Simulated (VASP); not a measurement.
**BaTe: from the relaxed cell to its vibrations**

What lattice, stiffness and vibrations does BaTe have at one level of theory? The starting structure is a measured crystal structure from the Crystallography Open Database. All runs use LDA.

Main program and level: VASP 6.6.1; Kohn-Sham DFT with plane waves and PAW; LDA.

The database entry behind the starting cell differs from later determinations by our own check (about 0.2 % short), so it need not match the best structure at ambient conditions.

### 1. The structure

The structure is cubic, space group Fm-3m (No. 225). The conventional cell has a = 6.986 Å, b = 6.986 Å, c = 6.986 Å, α = 90.00°, β = 90.00°, γ = 90.00°. Nearest to Ba lie 6 Te at 3.49 Å. Te has 6 Ba at 3.49 Å nearest. Farther neighbours and most contacts between anions are not listed.

Coordinates:

```cif
data_structure
_symmetry_space_group_name_H-M 'P 1'
_symmetry_Int_Tables_number 1
_cell_length_a 4.9398
_cell_length_b 4.9398
_cell_length_c 4.9398
_cell_angle_alpha 60.000
_cell_angle_beta 60.000
_cell_angle_gamma 60.000
_cell_volume 85.24
loop_
_atom_site_label
_atom_site_type_symbol
_atom_site_fract_x
_atom_site_fract_y
_atom_site_fract_z
_atom_site_occupancy
Ba1 Ba 0.00000 0.00000 0.00000 1
Te2 Te 0.50000 0.50000 0.50000 1
```

### 2. Relaxation

This run starts from the cell of an earlier relaxation, which isn't shown; the restart sets up the plane waves anew.

INCAR

```
SYSTEM = BaTe
PREC = Accurate
ENCUT = 500
EDIFF = 1E-07
NELM = 100
ISMEAR = 0
SIGMA = 0.03
LREAL = .FALSE.
ALGO = Normal
GGA = CA
NBANDS = 14
LORBIT = 11
LWAVE = .FALSE.
LCHARG = .FALSE.
KPAR = 4
IBRION = 2
NSW = 50
ISIF = 3
EDIFFG = -0.002
```

POSCAR

```
BaTe
1.0
    0.0000000000      3.4478394096      3.4478394096
    3.4478394096      0.0000000000      3.4478394096
    3.4478394096      3.4478394096      0.0000000000
Ba Te
1 1
Direct
    0.0000000000      0.0000000000      0.0000000000
    0.5000000000      0.5000000000      0.5000000000
```

KPOINTS

```
Automatic mesh
0
Gamma
6 6 6
0 0 0
```

Potentials, in the order of the species: Ba_sv and Te (LDA family, release 64).

Run with:

```console
mpirun -np 4 vasp_std
```

The program printed:

```text
[banner, memory and clock lines left out]
running    4 mpi-ranks, on    1 nodes
 distrk:  each k-point on    1 cores,    4 groups
 distr:  one band on    1 cores,    1 groups

 POSCAR found type information on POSCAR BaTe
 POSCAR found :  2 types and       2 ions
 LDA part: xc-table for (Slater(with rela. corr.)+CA(PZ))
 , standard interpolation
 POSCAR, INCAR and KPOINTS ok, starting setup
 FFT: planning ... GRIDC
 FFT: planning ... GRID_SOFT
 FFT: planning ... GRID
 WAVECAR not read
 entering main loop
       N       E                     dE             d eps       ncg     rms          rms(c)
DAV:   1     0.821649519081E+02    0.82165E+02   -0.62153E+03   448   0.934E+02
DAV:   2    -0.456963756241E+01   -0.86735E+02   -0.78845E+02   596   0.159E+02
DAV:   3    -0.963494212906E+01   -0.50653E+01   -0.50329E+01   592   0.419E+01
DAV:   4    -0.976742202499E+01   -0.13248E+00   -0.13245E+00   618   0.673E+00
DAV:   5    -0.976875871176E+01   -0.13367E-02   -0.13367E-02   620   0.625E-01    0.404E+00
DAV:   6    -0.963397246256E+01    0.13479E+00   -0.15303E-01   514   0.189E+00    0.262E+00
DAV:   7    -0.961209863286E+01    0.21874E-01   -0.97044E-02   538   0.157E+00    0.736E-01
DAV:   8    -0.961121953405E+01    0.87910E-03   -0.12442E-02   496   0.611E-01    0.156E-01
DAV:   9    -0.961126909168E+01   -0.49558E-04   -0.87620E-04   496   0.182E-01    0.530E-02
DAV:  10    -0.961124080741E+01    0.28284E-04   -0.93987E-05   550   0.613E-02    0.160E-02
DAV:  11    -0.961124350373E+01   -0.26963E-05   -0.37301E-05   520   0.302E-02    0.154E-02
DAV:  12    -0.961124293386E+01    0.56988E-06   -0.27762E-06   490   0.996E-03    0.974E-03
DAV:  13    -0.961124252242E+01    0.41144E-06   -0.79542E-07   538   0.438E-03    0.247E-03
DAV:  14    -0.961124246841E+01    0.54007E-07   -0.32874E-07   502   0.267E-03
   1 F= -.96112425E+01 E0= -.96112425E+01  d E =-.961124E+01
 curvature:   0.00 expect dE= 0.000E+00 dE for cont linesearch  0.000E+00
 trial: gam= 0.00000 g(F)=  0.938E-63 g(S)=  0.172E-06 ort = 0.000E+00 (trialstep = 0.100E+01)
 search vector abs. value=  0.172E-06
 reached required accuracy - stopping structural energy minimisation
```

Run time: 10 s. Hardware: 4 MPI ranks of AMD EPYC 7R43, shared host; peak memory 0.59 GiB.

The logs omit lines about the potential files and the build; timing stands in the text.

OUTCAR, selected parts (step 2):

```text
ion  position               nearest neighbor table
   1  0.000  0.000  0.000-   2 3.45   2 3.45   2 3.45   2 3.45   2 3.45   2 3.45
   2  0.500  0.500  0.500-   1 3.45   1 3.45   1 3.45   1 3.45   1 3.45   1 3.45

  LATTYP: Found a face centered cubic cell.
 ALAT       =     6.8956788192

 Subroutine GETGRP returns: Found 48 space group operations
 (whereof 48 operations were pure point group operations)

The static configuration has the point symmetry O_h .

 Found     16 irreducible k-points:

   k-points           NKPTS =     16   k-points in BZ     NKDIM =     16   number of bands    NBANDS=     14

   dimension x,y,z NGX =    36 NGY =   36 NGZ =   36
   dimension x,y,z NGXF=    72 NGYF=   72 NGZF=   72

   ENCUT  =  500.0 eV  36.75 Ry    6.06 a.u.   8.89  8.89  8.89*2*pi/ulx,y,z

   NELECT =      16.0000    total number of electrons

 k-points in reciprocal lattice and weights: Automatic mesh
   0.00000000  0.00000000  0.00000000       0.005
   0.16666667  0.00000000  0.00000000       0.037
   0.33333333  0.00000000  0.00000000       0.037
   0.50000000  0.00000000  0.00000000       0.019
   0.16666667  0.16666667  0.00000000       0.028
   0.33333333  0.16666667  0.00000000       0.111
   0.50000000  0.16666667  0.00000000       0.111
  -0.33333333  0.16666667  0.00000000       0.111
  -0.16666667  0.16666667  0.00000000       0.056
[...]
-0.33333333  0.33333333  0.16666667       0.111
  -0.33333333  0.50000000  0.16666667       0.056

 average (electrostatic) potential at core
       1 -35.8239       2 -91.0153

 E-fermi :   2.5681

 k-point     1 :       0.0000    0.0000    0.0000
  band No.  band energies     occupation
    ...
      4      -9.6413      2.00000
      5      -7.3286      2.00000
      6       2.3810      2.00000
      7       2.3810      2.00000
      8       2.3810      2.00000
      9       5.1583      0.00000
     10       5.1583      0.00000
     11       5.1583      0.00000
     12       5.2513      0.00000
     13       5.8761      0.00000
    ...

 k-point     2 :       0.1667    0.0000    0.0000
  band No.  band energies     occupation
    ...
      4      -9.6448      2.00000
      5      -7.0860      2.00000
      6       1.5020      2.00000
      7       1.9552      2.00000
      8       1.9552      2.00000
      9       5.2195      0.00000
     10       5.5154      0.00000
     11       5.5154      0.00000
     12       6.3965      0.00000
     13       6.6996      0.00000
    ...

 k-point     3 :       0.3333    0.0000    0.0000
  band No.  band energies     occupation
    ...
      4      -9.6515      2.00000
      5      -6.6468      2.00000
      6       0.3981      2.00000
      7       1.3661      2.00000
      8       1.3661      2.00000
      9       5.6764      0.00000
     10       6.4270      0.00000
     11       6.4270      0.00000
     12       7.7948      0.00000
     13       8.4510      0.00000
    ...

  Total        0.0015410      0.0015410      0.0015410     -0.0000000      0.0000000     -0.0000000
  in kB        0.0301200      0.0301200      0.0301200     -0.0000000      0.0000000     -0.0000000
  external PRESSURE =       0.0301200 kB  Pullay stress =       0.0000000 kB

  energy-cutoff  :      500.00
  volume of cell :       81.97
      direct lattice vectors                 reciprocal lattice vectors
     0.000000000  3.447839410  3.447839410    -0.145018355  0.145018355  0.145018355
     3.447839410  0.000000000  3.447839410     0.145018355 -0.145018355  0.145018355
     3.447839410  3.447839410  0.000000000     0.145018355  0.145018355 -0.145018355

 POSITION                                       TOTAL-FORCE (eV/Angst)
 -----------------------------------------------------------------------------------
      0.00000      0.00000      0.00000         0.000000      0.000000     -0.000000
      3.44784      3.44784      3.44784         0.000000      0.000000      0.000000
 -----------------------------------------------------------------------------------
    total drift:                                0.000000      0.000000      0.000000

  FREE ENERGIE OF THE ION-ELECTRON SYSTEM (eV)
  ---------------------------------------------------
  free  energy   TOTEN  =        -9.6112424684 eV

  energy  without entropy=       -9.6112424684  energy(sigma->0) =       -9.61124247

 reached required accuracy - stopping structural energy minimisation

 total charge
# of ion       s       p       d       tot
------------------------------------------
    1        2.011   5.596   0.298   7.906
    2        1.350   2.138   0.004   3.493
--------------------------------------------------
tot          3.361   7.735   0.303  11.398

[... 3 further parts left out ...]
```

The run keeps the 48 symmetry operations of its start, so it cannot find a distortion of lower symmetry.

The relaxed cell holds 40.987 Å³ an atom, with a = 6.896 Å (-1.3 % against the database cell). Pressures at 0.985 and 1.015 times this volume, from two more relaxations that aren't shown, give a bulk modulus of 35.0 GPa.

### 3. Elastic constants

INCAR

```
SYSTEM = BaTe
PREC = Accurate
ENCUT = 700
EDIFF = 1E-08
NELM = 100
ISMEAR = 0
SIGMA = 0.03
LREAL = .FALSE.
ALGO = Normal
GGA = CA
NBANDS = 14
LORBIT = 11
LWAVE = .FALSE.
LCHARG = .FALSE.
KPAR = 4
IBRION = 6
NFREE = 2
POTIM = 0.015
ISIF = 3
NSW = 1
```

POSCAR is that of step 2.

KPOINTS is that of step 2.

Run with:

```console
mpirun -np 4 vasp_std
```

The program printed:

```text
[... set-up lines as in an earlier step ...]
 entering main loop
       N       E                     dE             d eps       ncg     rms          rms(c)
DAV:   1     0.992642600236E+02    0.99264E+02   -0.76899E+03   448   0.122E+03
DAV:   2    -0.297878144931E+01   -0.10224E+03   -0.95236E+02   608   0.182E+02
DAV:   3    -0.958018744926E+01   -0.66014E+01   -0.65362E+01   622   0.493E+01
DAV:   4    -0.976621509391E+01   -0.18603E+00   -0.18599E+00   596   0.844E+00
[...]
DAV:  13    -0.961128269693E+01    0.40788E-06   -0.80920E-07   538   0.442E-03    0.236E-03
DAV:  14    -0.961128264717E+01    0.49761E-07   -0.31300E-07   520   0.260E-03    0.123E-03
DAV:  15    -0.961128264926E+01   -0.20941E-08   -0.17194E-08   436   0.797E-04
   1 F= -.96112826E+01 E0= -.96112826E+01  d E =-.298728E-20
[... from here on, the cycles between the ionic steps are left out ...]
   2 F= -.96066164E+01 E0= -.96066164E+01  d E =-.147299E-16
   3 F= -.96058744E+01 E0= -.96058744E+01  d E =-.353845E-12
   4 F= -.96066164E+01 E0= -.96066164E+01  d E =-.146247E-16
   5 F= -.96058744E+01 E0= -.96058744E+01  d E =-.353865E-12
   6 F= -.96066164E+01 E0= -.96066164E+01  d E =-.146160E-16
   7 F= -.96058744E+01 E0= -.96058744E+01  d E =-.353236E-12
   8 F= -.96106299E+01 E0= -.96106299E+01  d E =-.316569E-23
   9 F= -.96106299E+01 E0= -.96106299E+01  d E =-.319195E-23
  10 F= -.96106299E+01 E0= -.96106299E+01  d E =-.319852E-23
  11 F= -.96106299E+01 E0= -.96106299E+01  d E =-.318378E-23
  12 F= -.96106299E+01 E0= -.96106299E+01  d E =-.319835E-23
  13 F= -.96106299E+01 E0= -.96106299E+01  d E =-.319000E-23
  14 F= -.96110111E+01 E0= -.96110111E+01  d E =-.220183E-20
  15 F= -.96110111E+01 E0= -.96110111E+01  d E =-.220826E-20
  16 F= -.96110118E+01 E0= -.96110118E+01  d E =-.220075E-20
  17 F= -.96110118E+01 E0= -.96110118E+01  d E =-.219641E-20
 Finite differences progress:
  Degree of freedom:   8/  8
  Displacement:        2/  2
  Total:              16/ 16
```

Wall time 6.7 min (4 MPI ranks); peak memory 1.4 GiB.

From OUTCAR (step 3):

```text
  Total        0.0055943      0.0012244      0.0012244      0.0000000      0.0000000     -0.0000000
  in kB        0.1093412      0.0239305      0.0239305      0.0000000      0.0000000     -0.0000000
  external PRESSURE =       0.0524008 kB  Pullay stress =       0.0000000 kB

 POSITION                                       TOTAL-FORCE (eV/Angst)
 -----------------------------------------------------------------------------------
      0.00000      0.00000      0.00000        -0.036160      0.000000      0.000000
      3.43284      3.44784      3.44784         0.036160      0.000000      0.000000
 -----------------------------------------------------------------------------------
    total drift:                                0.000024     -0.000000     -0.000000

  FREE ENERGIE OF THE ION-ELECTRON SYSTEM (eV)
  ---------------------------------------------------
  free  energy   TOTEN  =        -9.6110117680 eV

  energy  without entropy=       -9.6110117680  energy(sigma->0) =       -9.61101177

[... 1 part as in an earlier step ...]

[... 2 further parts left out ...]
[key lines of the parts left out:]
E-fermi :   2.5684
```

The last energy, forces and stress in OUTCAR belong to the last displaced cell, not to that of POSCAR.

The elastic tensor has C11 = 87.7, C12 = 8.9, C44 = 11.4 GPa; its Hill averages are a bulk modulus of 35.2 and a shear modulus of 19.3 GPa.

### 4. Modes of the relaxed cell

INCAR

```
SYSTEM = BaTe
PREC = Accurate
ENCUT = 500
EDIFF = 1E-08
NELM = 100
ISMEAR = 0
SIGMA = 0.03
LREAL = .FALSE.
ALGO = Normal
GGA = CA
NBANDS = 14
LORBIT = 11
LWAVE = .FALSE.
LCHARG = .FALSE.
KPAR = 4
IBRION = 8
LEPSILON = .TRUE.
LPEAD = .TRUE.
ISIF = 2
```

POSCAR is that of step 3.

KPOINTS

```
Automatic mesh
0
Gamma
10 10 10
0 0 0
```

Run with:

```console
mpirun -np 4 vasp_std
```

The program printed:

```text
[... set-up lines as in an earlier step ...]
 entering main loop
       N       E                     dE             d eps       ncg     rms          rms(c)
DAV:   1     0.826490976310E+02    0.82649E+02   -0.62166E+03  1316   0.932E+02
DAV:   2    -0.460986681070E+01   -0.87259E+02   -0.79418E+02  1776   0.159E+02
DAV:   3    -0.963490605680E+01   -0.50250E+01   -0.49809E+01  1808   0.420E+01
DAV:   4    -0.976562197335E+01   -0.13072E+00   -0.13066E+00  1684   0.699E+00
[...]
DAV:  13    -0.961211024520E+01    0.38556E-06   -0.72887E-07  1550   0.420E-03    0.276E-03
DAV:  14    -0.961211018523E+01    0.59967E-07   -0.35349E-07  1568   0.277E-03    0.122E-03
DAV:  15    -0.961211018768E+01   -0.24452E-08   -0.20511E-08  1292   0.863E-04
   1 F= -.96121102E+01 E0= -.96121102E+01  d E =-.194655E-18
 Linear response reoptimize wavefunctions to high precision
DAV:   1    -0.961211018594E+01    0.17344E-08   -0.24656E-09  1456   0.290E-04
DAV:   2    -0.961211018595E+01   -0.43201E-11   -0.16000E-10   700   0.770E-05
 Linear response to external field (no local field effect), progress :
[...]
RMM:  11    -0.203337139673E+00   -0.54785E-08    0.47721E-09  6679   0.556E-05    0.465E-06
 first order change of Fermi-energy   0.89920E-04
 force on displaced ion       1 direction 1 :  -2.429   0.000   0.000
 Born effective charge ion    1 direction 1 :   2.603   0.000   0.000
 Linear response progress:
  Degree of freedom:   2/  2
       N       E                     dE             d eps       ncg     rms          rms(c)
RMM:   1    -0.532824806064E-01   -0.53282E-01    0.46128E-02  6585   0.841E-01
RMM:   2    -0.527674672737E-01    0.51501E-03   -0.21351E-03  5121   0.211E-01    0.467E-02
RMM:   3    -0.530253783084E-01   -0.25791E-03   -0.24889E-04  5127   0.621E-02    0.343E-02
RMM:   4    -0.533623684095E-01   -0.33699E-03   -0.84098E-05  5091   0.350E-02    0.766E-03
[...]
RMM:  11    -0.534391957420E-01    0.14492E-07   -0.10573E-07  6120   0.186E-05    0.314E-06
RMM:  12    -0.534392008668E-01   -0.51248E-08    0.11884E-07  6292   0.669E-06    0.399E-06
RMM:  13    -0.534391931190E-01    0.77478E-08    0.10263E-08  4783   0.293E-06    0.207E-07
 first order change of Fermi-energy   0.10180E-03
 force on displaced ion       2 direction 1 :  -2.432   0.000   0.000
 Born effective charge ion    2 direction 1 :  -2.604   0.000   0.000
 Born effective charges drift removed
 Linear response finished
```

It took 8 min on 4 MPI ranks; peak memory 2.3 GiB.

Parts of OUTCAR (step 4):

```text
  Total       -0.0030630     -0.0030630     -0.0030630      0.0000000      0.0000000     -0.0000000
  in kB       -0.0598672     -0.0598672     -0.0598672      0.0000000      0.0000000     -0.0000000
  external PRESSURE =      -0.0598672 kB  Pullay stress =       0.0000000 kB

 POSITION                                       TOTAL-FORCE (eV/Angst)
 -----------------------------------------------------------------------------------
      0.00000      0.00000      0.00000        -0.000000      0.000000      0.000000
      3.44784      3.44784      3.44784         0.000000     -0.000000     -0.000000
 -----------------------------------------------------------------------------------
    total drift:                                0.000000      0.000000      0.000000

 MACROSCOPIC STATIC DIELECTRIC TENSOR (including local field effects in DFT)
 ------------------------------------------------------
           6.549784     0.000000    -0.000000
           0.000000     6.549784    -0.000000
           0.000000     0.000000     6.549784
 ------------------------------------------------------

 MACROSCOPIC STATIC DIELECTRIC TENSOR IONIC CONTRIBUTION
 ------------------------------------------------------
           6.150312     0.000000     0.000000
           0.000000     6.150312     0.000000
           0.000000     0.000000     6.150312
 ------------------------------------------------------

[... 1 part as in an earlier step ...]

[... 1 further part left out ...]
```

The zone-centre modes at 40.987 Å³ an atom are T1u 100.0 cm⁻¹.

(Continued in part 2 of 2.)

[Lines on the potential files, build, host, timing and source positions are cut from VASP's logs without a mark.]

[Logs are printed without paths, hosts, clocks, repeated set-up lines and the standing remarks that a program may print on its own settings, such as how far it seeks lower states.]

[Hosts, paths, dates, database ids (printed as entryN), source tags and the programs' standing remarks are cut or masked in the printed files.]
